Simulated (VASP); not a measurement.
# CrAgO2 (R-3m) in VASP: relaxation of cell and atoms with PBEsol+U

Aim: the relaxation of cell and atoms of CrAgO2 with PBEsol+U.

Program: VASP 6.6.1. These are calculated values, not measurements. Logs are shortened: lines on timing, memory, paths and dates and some standing lists are left out, and cuts for length are marked.

### 1 The cell of the first run

The structure is trigonal, space group R-3m (No. 166). The conventional cell has a = 3.001 Å, b = 3.001 Å, c = 18.351 Å, α = 90.00°, β = 90.00°, γ = 120.00°. Cr (site symmetry -3m) has 6 O at 1.99 Å within 2.6 Å. Within 2.7 Å of Ag (site symmetry -3m) lie 2 O at 2.07 Å. O (site symmetry 3m) has 3 Cr at 1.99 Å and 1 Ag at 2.07 Å and 3 O at 2.63 Å within 2.7 Å.

### 2 Relaxation of cell and atoms, PBEsol+U, collinear spin, ferromagnetic start

File INCAR:

```
SYSTEM = CrAgO2
PREC = Accurate ; ENCUT = 600
EDIFF = 1E-6 ; ISMEAR = 0
SIGMA = 0.02 ; LREAL = .FALSE.
LASPH = .TRUE. ; NELM = 150
ALGO = Normal ; ISIF = 3
LWAVE = .FALSE. ; LCHARG = .FALSE.
ISPIN = 2 ; MAGMOM = 2.74 0 0 0
LORBIT = 11 ; LMAXMIX = 4
LDAU = .TRUE. ; LDAUTYPE = 2
LDAUL = 2 -1 -1 ; LDAUU = 3.7 0 0
LDAUJ = 0 0 0 ; LDAUPRINT = 1
GGA = PS ; IBRION = 2
NSW = 80 ; EDIFFG = -0.001
KPAR = 4
```

File KPOINTS:

```
Automatic mesh
0
G
  12 12 12
  0 0 0
```

File POSCAR:

```
CrAgO2
1.0
    1.5003693385      0.8662384762      6.1171500687
   -1.5003693385      0.8662384762      6.1171500687
    0.0000000000     -1.7324774482      6.1171499985
Cr Ag O
1 1 2
Direct
    0.5000000000      0.5000000000      0.5000000000
    1.0000000000      0.0000000000      0.0000000000
    0.1128839700      0.1128839700      0.1128839700
    0.8871160300      0.8871160300      0.8871160300
```

Potentials or basis: VASP PAW PBE potentials, release 64 (Cr_pv, Ag, O).

Run with:

```console
cat potpaw_PBE.64/Cr_pv/POTCAR potpaw_PBE.64/Ag/POTCAR potpaw_PBE.64/O/POTCAR > POTCAR
mpirun -np 4 vasp_std > vasp.out
```

OUTCAR:

```text
SYSTEM = CrAgO2
   PREC = Accurate
   ENCUT = 600
   EDIFF = 1E-6
   ISMEAR = 0
   LREAL = .FALSE.
   LASPH = .TRUE.
   NELM = 150
   ISIF = 3
   ISPIN = 2
   LORBIT = 11
   GGA = PS
   IBRION = 2
   NSW = 80
   EDIFFG = -0.001

 ion  position               nearest neighbor table
   1  0.500  0.500  0.500-   3 1.99   4 1.99   3 1.99   3 1.99   4 1.99   4 1.99
   2  0.000  0.000  0.000-   3 2.07   4 2.07
   3  0.113  0.113  0.113-   1 1.99   1 1.99   1 1.99   2 2.07
   4  0.887  0.887  0.887-   1 1.99   1 1.99   1 1.99   2 2.07

  LATTYP: Found a trigonal (rhomboedric) cell.
 ALAT       =     6.3577513488
 COS(alpha) =     0.8886169056

  Lattice vectors:

 A1 = (   1.5003693385,   0.8662384762,   6.1171500687)
 A2 = (  -1.5003693385,   0.8662384762,   6.1171500687)
 A3 = (   0.0000000000,  -1.7324774482,   6.1171499985)

Analysis of symmetry for initial positions (statically):
=====================================================================
 Subroutine PRICEL returns:
 Original cell was already a primitive cell.

 Routine SETGRP: Setting up the symmetry group for a
 trigonal (rhombohedral) supercell.

 Subroutine GETGRP returns: Found 12 space group operations
 (whereof 12 operations were pure point group operations)
 out of a pool of 12 trial point group operations.

The static configuration has the point symmetry D_3d.

Analysis of symmetry for dynamics (positions and initial velocities):
=====================================================================
 Subroutine PRICEL returns:
 Original cell was already a primitive cell.

 Routine SETGRP: Setting up the symmetry group for a
 trigonal (rhombohedral) supercell.

 Subroutine GETGRP returns: Found 12 space group operations
 (whereof 12 operations were pure point group operations)
 out of a pool of 12 trial point group operations.

The dynamic configuration has the point symmetry D_3d.

Analysis of structural, dynamic, and magnetic symmetry:
=====================================================================
 Subroutine PRICEL returns:
 Original cell was already a primitive cell.

 Routine SETGRP: Setting up the symmetry group for a
 trigonal (rhombohedral) supercell.

 Subroutine GETGRP returns: Found 12 space group operations
 (whereof 12 operations were pure point group operations)
 out of a pool of 12 trial point group operations.

The overall configuration has the point symmetry D_3d.

 Subroutine INISYM returns: Found 12 space group operations
 (whereof 12 operations are pure point group operations),
 and found     1 'primitive' translations

----------------------------------------------------------------------------------------

                                     Primitive cell

  volume of cell :      47.7019

  direct lattice vectors                    reciprocal lattice vectors
     1.500369339  0.866238476  6.117150069     0.333251278  0.192402714  0.054491612
    -1.500369339  0.866238476  6.117150069    -0.333251278  0.192402714  0.054491612
     0.000000000 -1.732477448  6.117149999     0.000000000 -0.384805432  0.054491596

  length of vectors
     6.357751349  6.357751349  6.357751349     0.388644509  0.388644509  0.388644509

  position of ions in fractional coordinates (direct lattice)
     0.500000000  0.500000000  0.500000000
     0.000000000  0.000000000  0.000000000
     0.112883970  0.112883970  0.112883970
     0.887116030  0.887116030  0.887116030

  ion indices of the primitive-cell ions
   primitive index   ion index
                 1           1
                 2           2
                 3           3
                 4           4

----------------------------------------------------------------------------------------

 KPOINTS: Automatic mesh

Automatic generation of k-mesh.
 Grid dimensions read from file:
 generate k-points for:   12   12   12

 Generating k-lattice:

  Cartesian coordinates                     Fractional coordinates (reciprocal lattice)
     0.027770940  0.016033559  0.004540968     0.083333333 -0.000000000  0.000000000
    -0.027770940  0.016033559  0.004540968    -0.000000000  0.083333333  0.000000000
     0.000000000 -0.032067119  0.004540966     0.000000000  0.000000000  0.083333333

  Length of vectors
     0.032387042  0.032387042  0.032387042
[... 42 lines left out ...]
   NGX,Y,Z   is equivalent  to a cutoff of  14.12, 14.12, 14.12 a.u.
   NGXF,Y,Z  is equivalent  to a cutoff of  28.24, 28.24, 28.24 a.u.
 SYSTEM =  CrAgO2
   PREC   = accura    normal or accurate (medium, high low for compatibility)
   ISTART =      0    job   : 0-new  1-cont  2-samecut
   ICHARG =      2    charge: 1-file 2-atom 10-const
   ISPIN  =      2    spin polarized calculation?
   LNONCOLLINEAR =      F non collinear calculations
   LSORBIT =      F    spin-orbit coupling
   LASPH  =      T    aspherical Exc in radial PAW
   ENCUT  =  600.0 eV  44.10 Ry    6.64 a.u.  12.70 12.70 12.70*2*pi/ulx,y,z
   NELM   =    150;   NELMIN=  2; NELMDL= -5     # of ELM steps
   EDIFF  = 0.1E-05   stopping-criterion for ELM
   LREAL  =      F    real-space projection
   EDIFFG = -.1E-02   stopping-criterion for IOM
   NSW    =     80    number of steps for IOM
   IBRION =      2    ionic relax: 0-MD 1-quasi-New 2-CG
   NFREE  =      1    steps in history (QN), initial steepest desc. (CG)
   ISIF   =      3    stress and relaxation
   ISYM   =      2    0-nonsym 1-usesym 2-fastsym
   POTIM  = 0.5000    time-step for ionic-motion
   TEBEG  =    0.0;   TEEND  =   0.0 temperature during run
   PSTRESS=    0.0 pullay stress
   NELECT =      35.0000    total number of electrons
   NUPDOWN=      -1.0000    fix difference up-down
   EMIN   =  10.00;   EMAX   =-10.00  energy-range for DOS
   EFERMI =   0.00;   METHOD = LEGACY
   ISMEAR =     0;   SIGMA  =   0.02  broadening in eV -4-tet -1-fermi 0-gaus
   EFERMI_NEDOS =   21; number of points for ismear=-14 and -15
   IALGO  =     38    algorithm
   IMIX   =      4    mixing-type and parameters
     AMIX     =   0.40;   BMIX     =  1.00
     AMIX_MAG =   1.60;   BMIX_MAG =  1.00
  volume/ion in A,a.u.               =      11.93        80.48
  Fermi-wavevector in a.u.,A,eV,Ry     =   1.476564  2.790300 29.663965  2.180240
  Thomas-Fermi vector in A             =   2.591075
   LORBIT       =     11    0 simple, 1 ext, 2 COOP (PROOUT), +10 PAW based schemes
 LDA+U is selected, type is set to LDAUTYPE =  2
   angular momentum for each species LDAUL =     2   -1   -1
   U (eV)           for each species LDAUU =   3.7  0.0  0.0
   J (eV)           for each species LDAUJ =   0.0  0.0  0.0
   GGA     = PS    functional components
   LHFCALC =     F    Hartree Fock is set to
   AEXX    =    0.0000 exact exchange contribution
   IVDW    =     0    specifies the selected vdW correction
   LEPSILON=     F    determine dielectric tensor
   LRPA    =     F    only Hartree local field effects (RPA)
 conjugate gradient relaxation of ions
 spin polarized calculation
 Gauss-broadening in eV      SIGMA  =   0.02
  energy-cutoff  :      600.00
  volume of cell :       47.70
 maximum number of plane-waves:      1613
 NGX is ok and might be reduce to    54
   NGX = 25   NGY = 25   NGZ = 25

--------------------------------------- Ionic step        1  -------------------------------------------

 number of electron      34.9999999 magnetization       3.0000388

 Free energy of the ion-electron system (eV)
  ---------------------------------------------------
  ext. energy  EPLUGINS =         0.00000000
  ---------------------------------------------------
  free energy    TOTEN  =       -27.20941139 eV

  energy without entropy =      -27.20941139  energy(sigma->0) =      -27.20941139

------------------------ aborting loop because EDIFF is reached ----------------------------------------

  FORCE on cell =-STRESS in cart. coord.  units (eV):
  Direction    XX          YY          ZZ          XY          YZ          ZX
  --------------------------------------------------------------------------------------
  -------------------------------------------------------------------------------------
  Total        0.4159299      0.4159299      0.3107837      0.0000000      0.0000000      0.0000000
  in kB       13.9699432     13.9699432     10.4383714      0.0000000      0.0000001      0.0000000
  external PRESSURE =      12.7927526 kB  Pullay stress =       0.0000000 kB
[... 95 lines left out ...]
  FREE ENERGIE OF THE ION-ELECTRON SYSTEM (eV)
  ---------------------------------------------------
  free  energy   TOTEN  =       -27.2119719386 eV

  energy  without entropy=      -27.2119719386  energy(sigma->0) =      -27.21197194

[... ionic steps 4 to 21 ...]

--------------------------------------- Ionic step       22  -------------------------------------------

 number of electron      34.9999999 magnetization       2.9999999

------------------------ aborting loop because EDIFF is reached ----------------------------------------
[... 65 lines left out ...]
  FREE ENERGIE OF THE ION-ELECTRON SYSTEM (eV)
  ---------------------------------------------------
  free  energy   TOTEN  =       -27.2120420566 eV

  energy  without entropy=      -27.2120420566  energy(sigma->0) =      -27.21204206

atom =   1  type =  1  l = 2

 onsite density matrix

spin component  1

  0.7111  0.0000 -0.0000  0.3054  0.0000
  0.0000  0.5575 -0.0000 -0.0000  0.3054
 -0.0000 -0.0000  0.9443  0.0000  0.0000
  0.3054 -0.0000  0.0000  0.5575 -0.0000
  0.0000  0.3054  0.0000 -0.0000  0.7111

spin component  2

  0.1203  0.0000  0.0000 -0.0813  0.0000
  0.0000  0.1438  0.0000 -0.0000 -0.0813
  0.0000  0.0000  0.0397  0.0000 -0.0000
 -0.0813 -0.0000  0.0000  0.1438 -0.0000
  0.0000 -0.0813 -0.0000 -0.0000  0.1203

 occupancies and eigenvectors

  o =  0.0397  v =  0.0000  0.0000  0.0000  0.0000  0.0000  0.0000  0.0000 -1.0000 -0.0000 -0.0000      0.0000  0.0000  0.0000  0.0000  0.0000  0.0000  0.0000  0.0000  0.0000  0.0000
  o =  0.0499  v =  0.0000  0.0000  0.0000  0.0000  0.0000 -0.7560  0.0000  0.0000 -0.6546  0.0000      0.0000  0.0000  0.0000  0.0000  0.0000  0.0000  0.0000  0.0000  0.0000  0.0000
  o =  0.0499  v =  0.0000  0.0000  0.0000  0.0000  0.0000  0.0000  0.6546  0.0000 -0.0000  0.7560      0.0000  0.0000  0.0000  0.0000  0.0000  0.0000  0.0000  0.0000  0.0000  0.0000
  o =  0.2141  v =  0.0000  0.0000  0.0000  0.0000  0.0000  0.0000 -0.7560 -0.0000  0.0000  0.6546      0.0000  0.0000  0.0000  0.0000  0.0000  0.0000  0.0000  0.0000  0.0000  0.0000
  o =  0.2141  v =  0.0000  0.0000  0.0000  0.0000  0.0000 -0.6546  0.0000 -0.0000  0.7560 -0.0000      0.0000  0.0000  0.0000  0.0000  0.0000  0.0000  0.0000  0.0000  0.0000  0.0000
  o =  0.3194  v = -0.0000  0.7886  0.0000  0.0000 -0.6149  0.0000  0.0000  0.0000  0.0000  0.0000      0.0000  0.0000  0.0000  0.0000  0.0000  0.0000  0.0000  0.0000  0.0000  0.0000
  o =  0.3194  v =  0.6149  0.0000  0.0000 -0.7886 -0.0000  0.0000  0.0000  0.0000  0.0000  0.0000      0.0000  0.0000  0.0000  0.0000  0.0000  0.0000  0.0000  0.0000  0.0000  0.0000
  o =  0.9443  v =  0.0000  0.0000 -1.0000  0.0000 -0.0000  0.0000  0.0000  0.0000  0.0000  0.0000      0.0000  0.0000  0.0000  0.0000  0.0000  0.0000  0.0000  0.0000  0.0000  0.0000
  o =  0.9492  v =  0.7886  0.0000  0.0000  0.6149  0.0000  0.0000  0.0000  0.0000  0.0000  0.0000      0.0000  0.0000  0.0000  0.0000  0.0000  0.0000  0.0000  0.0000  0.0000  0.0000
  o =  0.9492  v = -0.0000  0.6149  0.0000 -0.0000  0.7886  0.0000  0.0000  0.0000  0.0000  0.0000      0.0000  0.0000  0.0000  0.0000  0.0000  0.0000  0.0000  0.0000  0.0000  0.0000

--------------------------------------- Ionic step       24  -------------------------------------------

 number of electron      34.9999999 magnetization       2.9999999

 Free energy of the ion-electron system (eV)
  ---------------------------------------------------
  ext. energy  EPLUGINS =         0.00000000
  ---------------------------------------------------
  free energy    TOTEN  =       -27.21204207 eV

  energy without entropy =      -27.21204207  energy(sigma->0) =      -27.21204207

 E-fermi :   5.9237     XC(G=0): -11.8775

 val. band max:        5.7078789809   @ k =  -0.4167   0.4167   0.0000
 cond. band min:       7.4412924683   @ k =   0.0000   0.0000   0.0000
 fundamental gap:      1.7334134874
 Fermi energy:         5.9237254720

 spin component 1

 k-point     1 :       0.0000    0.0000    0.0000
  band No.  band energies     occupation
      1     -38.0006      1.00000
      2     -37.9669      1.00000
      3     -37.9669      1.00000
      4     -13.3117      1.00000
      5     -11.7237      1.00000
      6      -1.7360      1.00000
[... 1226 lines left out ...]
  FREE ENERGIE OF THE ION-ELECTRON SYSTEM (eV)
  ---------------------------------------------------
  free  energy   TOTEN  =       -27.2120420651 eV

  energy  without entropy=      -27.2120420651  energy(sigma->0) =      -27.21204207

 reached required accuracy - stopping structural energy minimisation

 total charge

# of ion       s       p       d       tot
------------------------------------------
    1        0.300   6.352   4.018  10.669
    2        0.401   0.274   9.171   9.846
    3        1.545   3.471   0.000   5.016
    4        1.545   3.471   0.000   5.016
--------------------------------------------------
tot          3.791  13.567  13.189  30.547

 magnetization (x)

# of ion       s       p       d       tot
------------------------------------------
    1        0.026   0.029   2.907   2.963
    2        0.015   0.006  -0.001   0.020
    3       -0.003  -0.041   0.000  -0.044
    4       -0.003  -0.041   0.000  -0.044
--------------------------------------------------
tot          0.035  -0.047   2.906   2.895
```

Wall time 38 min (4 MPI ranks of Intel Xeon 6975P-C (Granite Rapids), shared host); peak memory 0.88 GiB.

What came out:

```
Free energy                                           : -27.2120 eV
Relaxed volume                                        : 12.00 Å³/atom
Relaxed cell                                          : a = 6.370 Å, b = 6.370 Å, c = 6.370 Å, α = 27.31°, β = 27.31°, γ = 27.31°
Space group after relaxing (to 0.1 Å)                 : R-3m (No. 166)
Energy gained by relaxing                             : 0.7 meV/atom
Ionic steps                                           : 24
Pressure after relaxing                               : 0.0 GPa
Band gap on the k mesh                                : 1.73 eV (least direct gap 2.50 eV)
Net moment                                            : 3.00 μB per cell
Site moments                                          : Cr +2.96; Ag +0.02; O -0.04 μB
Valence electrons inside the program's atomic spheres : Cr 10.67; Ag 9.85; O 5.02
```

Step by step:
| step | energy change (eV) | largest force (eV/Å) | pressure (GPa) | volume (Å³) |
| --- | --- | --- | --- | --- |
| 1 | 0.0000 | 0.1963 | 1.28 | 47.70 |
| 2 | -0.0010 | 0.0998 | -1.30 | 48.36 |
| 3 | -0.0026 | 0.0274 | -0.16 | 48.07 |
| 4 | -0.0026 | 0.0311 | -0.14 | 48.07 |
| 5 | -0.0026 | 0.0020 | 0.00 | 48.01 |
| 6 | -0.0026 | 0.0032 | 0.03 | 48.02 |
| 7 | -0.0026 | 0.0057 | 0.01 | 48.02 |
| 8 | -0.0026 | 0.0054 | 0.00 | 48.02 |
| 9 | -0.0026 | 0.0046 | 0.00 | 48.02 |
| 10 | -0.0026 | 0.0014 | 0.01 | 48.02 |
| 11 | -0.0026 | 0.0068 | -0.02 | 48.01 |
| 12 | -0.0026 | 0.0026 | -0.03 | 48.01 |
| 13 | -0.0026 | 0.0003 | -0.02 | 48.01 |
| 14 | -0.0026 | 0.0009 | -0.02 | 48.02 |
| 15 | -0.0026 | 0.0017 | -0.02 | 48.02 |
| 16 | -0.0026 | 0.0006 | 0.01 | 48.01 |
| 17 | -0.0026 | 0.0002 | 0.02 | 48.01 |
| 18 | -0.0026 | 0.0004 | 0.01 | 48.01 |
| 19 | -0.0026 | 0.0007 | 0.01 | 48.01 |
| 20 | -0.0026 | 0.0009 | 0.01 | 48.01 |
| 21 | -0.0026 | 0.0002 | 0.01 | 48.01 |
| 22 | -0.0026 | 0.0034 | 0.03 | 48.00 |
| 23 | -0.0026 | 0.0016 | 0.02 | 48.01 |
| 24 | -0.0026 | 0.0007 | 0.01 | 48.01 |

Final structure:
```
Cr Ag O
1.0
     1.50382    0.86823    6.12835
    -1.50382    0.86823    6.12835
     0.00000   -1.73646    6.12835
Cr Ag O
1 1 2
Direct
  0.50000 0.50000 0.50000
  0.00000 0.00000 0.00000
  0.11251 0.11251 0.11251
  0.88749 0.88749 0.88749
```

Eigenvalues of the final occupation matrices:
```csv
site,spin,trace,eigenvalues
site 1 d,1,3.48,0.32 0.32 0.94 0.95 0.95
site 1 d,2,0.57,0.04 0.05 0.05 0.21 0.21
```

Caveat: the PAW data sets were made with another functional, which shifts forces and pressure a little; a cell with one magnetic atom can't hold antiferromagnetic order, which such compounds often take.
